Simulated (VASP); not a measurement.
# Sn2PdAu (P-3m1) in VASP: further runs, part 2 of 2

VASP 6.6.1.

## 3. Single point, PBEsol (volume scaled by 0.96)

The input, INCAR:

```
SYSTEM = Sn2PdAu
PREC     = Accurate       ! precision mode
ENCUT    = 520            ! plane-wave cutoff, eV
EDIFF    = 1E-7           ! SCF threshold, eV
ISMEAR   = -1             ! smearing method
SIGMA    = 0.05           ! smearing width, eV
LREAL    = .FALSE.        ! projectors in reciprocal space
LASPH    = .TRUE.         ! aspherical terms in the spheres
NELM     = 80             ! most SCF steps
ALGO     = Normal         ! electronic algorithm
ISIF     = 2              ! what is computed and relaxed
LWAVE    = .FALSE.        ! write WAVECAR
LCHARG   = .TRUE.         ! write CHGCAR
GGA      = PS             ! functional
LELF     = .TRUE.         ! ELF
LVHAR    = .TRUE.       
NBANDS   = 32             ! bands
```

The input, KPOINTS:

```
Automatic mesh
0
G
  7 7 5
  0 0 0
```

The input, POSCAR:

```
Sn2PdAu
1.0
    4.1067538576      0.0000000000      0.0000000000
   -2.0533769287      3.5565531677      0.0000000000
    0.0000000000      0.0000000000      5.6212834274
Au Sn Pd
1 2 1
Direct
    0.0000000000      0.0000000000      0.5000000000
    0.6666666667      0.3333333333      0.7645303700
    0.3333333333      0.6666666667      0.2354696300
    0.0000000000      0.0000000000      0.0000000000
```

Potentials or basis: VASP PAW PBE potentials, release 64 (Au, Sn_d, Pd).

Command:

```sh
$ cat potpaw_PBE.64/Au/POTCAR potpaw_PBE.64/Sn_d/POTCAR potpaw_PBE.64/Pd/POTCAR > POTCAR
$ mpirun -np 1 vasp_std > vasp.out
```

OUTCAR:

```text
SYSTEM = Sn2PdAu
   PREC = Accurate
   ENCUT = 520
   EDIFF = 1E-7
   ISMEAR = -1
   LREAL = .FALSE.
   LASPH = .TRUE.
   NELM = 80
   ISIF = 2
   GGA = PS

 ion  position               nearest neighbor table
   1  0.000  0.000  0.500-   2 2.80   3 2.80   3 2.80   2 2.80   2 2.80   3 2.80   4 2.81   4 2.81

   2  0.667  0.333  0.765-   4 2.72   4 2.72   4 2.72   1 2.80   1 2.80   1 2.80   3 3.55   3 3.55
                             3 3.55
   3  0.333  0.667  0.235-   4 2.72   4 2.72   4 2.72   1 2.80   1 2.80   1 2.80   2 3.55   2 3.55
                             2 3.55
   4  0.000  0.000  0.000-   2 2.72   3 2.72   3 2.72   2 2.72   2 2.72   3 2.72   1 2.81   1 2.81

  LATTYP: Found a hexagonal cell.
 ALAT       =     4.1067538576
 C/A-ratio  =     1.3687899549

  Lattice vectors:

 A1 = (   4.1067538576,   0.0000000000,   0.0000000000)
 A2 = (  -2.0533769287,   3.5565531677,   0.0000000000)
 A3 = (   0.0000000000,   0.0000000000,   5.6212834274)

Analysis of symmetry for initial positions (statically):
=====================================================================
 Subroutine PRICEL returns:
 Original cell was already a primitive cell.

 Routine SETGRP: Setting up the symmetry group for a
 hexagonal supercell.

 Subroutine GETGRP returns: Found 12 space group operations
 (whereof 12 operations were pure point group operations)
 out of a pool of 24 trial point group operations.

The static configuration has the point symmetry D_3d.

Analysis of symmetry for dynamics (positions and initial velocities):
=====================================================================
 Subroutine PRICEL returns:
 Original cell was already a primitive cell.

 Routine SETGRP: Setting up the symmetry group for a
 hexagonal supercell.

 Subroutine GETGRP returns: Found 12 space group operations
 (whereof 12 operations were pure point group operations)
 out of a pool of 24 trial point group operations.

The dynamic configuration has the point symmetry D_3d.

 Subroutine INISYM returns: Found 12 space group operations
 (whereof 12 operations are pure point group operations),
 and found     1 'primitive' translations

----------------------------------------------------------------------------------------

                                     Primitive cell

  volume of cell :      82.1038

  direct lattice vectors                    reciprocal lattice vectors
     4.106753858  0.000000000  0.000000000     0.243501324  0.140585555  0.000000000
    -2.053376929  3.556553168  0.000000000     0.000000000  0.281171109  0.000000000
     0.000000000  0.000000000  5.621283427     0.000000000  0.000000000  0.177895317

  length of vectors
     4.106753858  4.106753857  5.621283427     0.281171109  0.281171109  0.177895317

  position of ions in fractional coordinates (direct lattice)
     0.000000000  0.000000000  0.500000000
     0.666666667  0.333333333  0.764530370
     0.333333333  0.666666667  0.235469630
     0.000000000  0.000000000  0.000000000

  ion indices of the primitive-cell ions
   primitive index   ion index
                 1           1
                 2           2
                 3           3
                 4           4

----------------------------------------------------------------------------------------
[... 27 lines left out ...]
  0.000000  0.000000  0.000000      1.000000
  0.142857  0.000000  0.000000      6.000000
  0.285714  0.000000  0.000000      6.000000
  0.428571  0.000000  0.000000      6.000000
  0.142857  0.142857  0.000000      6.000000
  0.285714  0.142857  0.000000     12.000000
[... 16 lines left out ...]
  0.000000  0.142857  0.400000      6.000000
  0.285714  0.000000  0.400000      6.000000
 [... further k-points ...]
   k-points           NKPTS =     32   k-points in BZ     NKDIM =     32   number of bands    NBANDS=     32
   number of dos      NEDOS =    301   number of ions     NIONS =      4
   total plane-waves  NPLWV =  43008
   dimension x,y,z NGX =    32 NGY =   32 NGZ =   42
   dimension x,y,z NGXF=    64 NGYF=   64 NGZF=   84
   ions per type =               1   2   1
   NGX,Y,Z   is equivalent  to a cutoff of  12.95, 12.95, 12.42 a.u.
   NGXF,Y,Z  is equivalent  to a cutoff of  25.91, 25.91, 24.84 a.u.
 SYSTEM =  Sn2PdAu
   PREC   = accura    normal or accurate (medium, high low for compatibility)
   ISTART =      0    job   : 0-new  1-cont  2-samecut
   ICHARG =      2    charge: 1-file 2-atom 10-const
   ISPIN  =      1    spin polarized calculation?
   LNONCOLLINEAR =      F non collinear calculations
   LSORBIT =      F    spin-orbit coupling
   LASPH  =      T    aspherical Exc in radial PAW
   ENCUT  =  520.0 eV  38.22 Ry    6.18 a.u.   7.64  7.64 10.45*2*pi/ulx,y,z
   NELM   =     80;   NELMIN=  2; NELMDL= -5     # of ELM steps
   EDIFF  = 0.1E-06   stopping-criterion for ELM
   LREAL  =      F    real-space projection
   EDIFFG = 0.1E-05   stopping-criterion for IOM
   NSW    =      0    number of steps for IOM
   IBRION =     -1    ionic relax: 0-MD 1-quasi-New 2-CG
   NFREE  =      0    steps in history (QN), initial steepest desc. (CG)
   ISIF   =      2    stress and relaxation
   ISYM   =      2    0-nonsym 1-usesym 2-fastsym
   POTIM  = 0.5000    time-step for ionic-motion
   TEBEG  =    0.0;   TEEND  =   0.0 temperature during run
   PSTRESS=    0.0 pullay stress
   NELECT =      49.0000    total number of electrons
   NUPDOWN=      -1.0000    fix difference up-down
   EMIN   =  10.00;   EMAX   =-10.00  energy-range for DOS
   EFERMI =   0.00;   METHOD = LEGACY
   ISMEAR =    -1;   SIGMA  =   0.05  broadening in eV -4-tet -1-fermi 0-gaus
   EFERMI_NEDOS =   21; number of points for ismear=-14 and -15
   IALGO  =     38    algorithm
   IMIX   =      4    mixing-type and parameters
     AMIX     =   0.40;   BMIX     =  1.00
     AMIX_MAG =   1.60;   BMIX_MAG =  1.00
  volume/ion in A,a.u.               =      20.53       138.52
  Fermi-wavevector in a.u.,A,eV,Ry     =   1.378327  2.604661 25.848161  1.899786
  Thomas-Fermi vector in A             =   2.503399
   LORBIT       =      0    0 simple, 1 ext, 2 COOP (PROOUT), +10 PAW based schemes
   GGA     = PS    functional components
   LHFCALC =     F    Hartree Fock is set to
   AEXX    =    0.0000 exact exchange contribution
   IVDW    =     0    specifies the selected vdW correction
   LEPSILON=     F    determine dielectric tensor
   LRPA    =     F    only Hartree local field effects (RPA)
 non-spin polarized calculation
  energy-cutoff  :      520.00
  volume of cell :       82.10
 maximum number of plane-waves:      2235
 NGX is ok and might be reduce to    32
   NGX = 15   NGY = 15   NGZ = 21

 number of electron      49.0000008 magnetization

 Free energy of the ion-electron system (eV)
  ---------------------------------------------------
  ext. energy  EPLUGINS =         0.00000000
  ---------------------------------------------------
  free energy    TOTEN  =       -19.91388732 eV

  energy without entropy =      -19.90268855  energy(sigma->0) =      -19.90828794

 E-fermi :   9.2306     XC(G=0): -11.6345

 val. band max:        9.2092943418   @ k =   0.2857   0.2857   0.2000
 cond. band min:       9.2646326390   @ k =   0.1429   0.0000   0.4000
 fundamental gap:      0.0553382972
 Fermi energy:         9.2306318691

 k-point     1 :       0.0000    0.0000    0.0000
  band No.  band energies     occupation
      1     -12.2562      2.00000
      2     -12.2562      2.00000
      3     -12.2196      2.00000
      4     -12.2196      2.00000
      5     -12.2117      2.00000
      6     -12.2117      2.00000
[... 829 lines left out ...]
     31      17.5997      0.00000
     32      18.2708      0.00000

 [... further k-points ...]

------------------------ aborting loop because EDIFF is reached ----------------------------------------

  FORCE on cell =-STRESS in cart. coord.  units (eV):
  Direction    XX          YY          ZZ          XY          YZ          ZX
  --------------------------------------------------------------------------------------
  -------------------------------------------------------------------------------------
  Total        1.2661194      1.2661194      0.4890018      0.0000000      0.0000000      0.0000000
  in kB       24.7070999     24.7070999      9.5423999      0.0000000      0.0000000      0.0000000
  external PRESSURE =      19.6521999 kB  Pullay stress =       0.0000000 kB

 VOLUME and BASIS-vectors are now :
 -----------------------------------------------------------------------------
  energy-cutoff  :      520.00
  volume of cell :       82.10
      direct lattice vectors                 reciprocal lattice vectors
     4.106753858  0.000000000  0.000000000     0.243501324  0.140585555  0.000000000
    -2.053376929  3.556553168  0.000000000     0.000000000  0.281171109  0.000000000
     0.000000000  0.000000000  5.621283427     0.000000000  0.000000000  0.177895317

 POSITION                                       TOTAL-FORCE (eV/Angst)
 -----------------------------------------------------------------------------------
      0.00000      0.00000      2.81064        -0.000000      0.000000      0.000000
      2.05338      1.18552      4.29764        -0.000000      0.000000     -0.014498
     -0.00000      2.37104      1.32364         0.000000     -0.000000      0.014498
      0.00000      0.00000      0.00000        -0.000000      0.000000      0.000000
 -----------------------------------------------------------------------------------
    total drift:                               -0.000000      0.000000      0.000000

  FREE ENERGIE OF THE ION-ELECTRON SYSTEM (eV)
  ---------------------------------------------------
  free  energy   TOTEN  =       -19.9138873224 eV

  energy  without entropy=      -19.9026885532  energy(sigma->0) =      -19.90828794
```

It took 59 s on 1 thread of Intel Xeon Platinum 8488C (Sapphire Rapids), shared host; peak memory 0.25 GiB.

What came out:

```
Free energy            : -19.9139 eV
Pressure               : 2.0 GPa
Largest force          : 0.014 eV/Å
Band gap on the k mesh : none (metal or under the smearing width)
```

Forces on the atoms (eV/Å):
```
Au   0.000  0.000  0.000
Sn   0.000  0.000 -0.014
Sn   0.000  0.000  0.014
Pd   0.000  0.000  0.000
```

Caveat: the PAW data sets were made with another functional, which shifts forces and pressure a little.
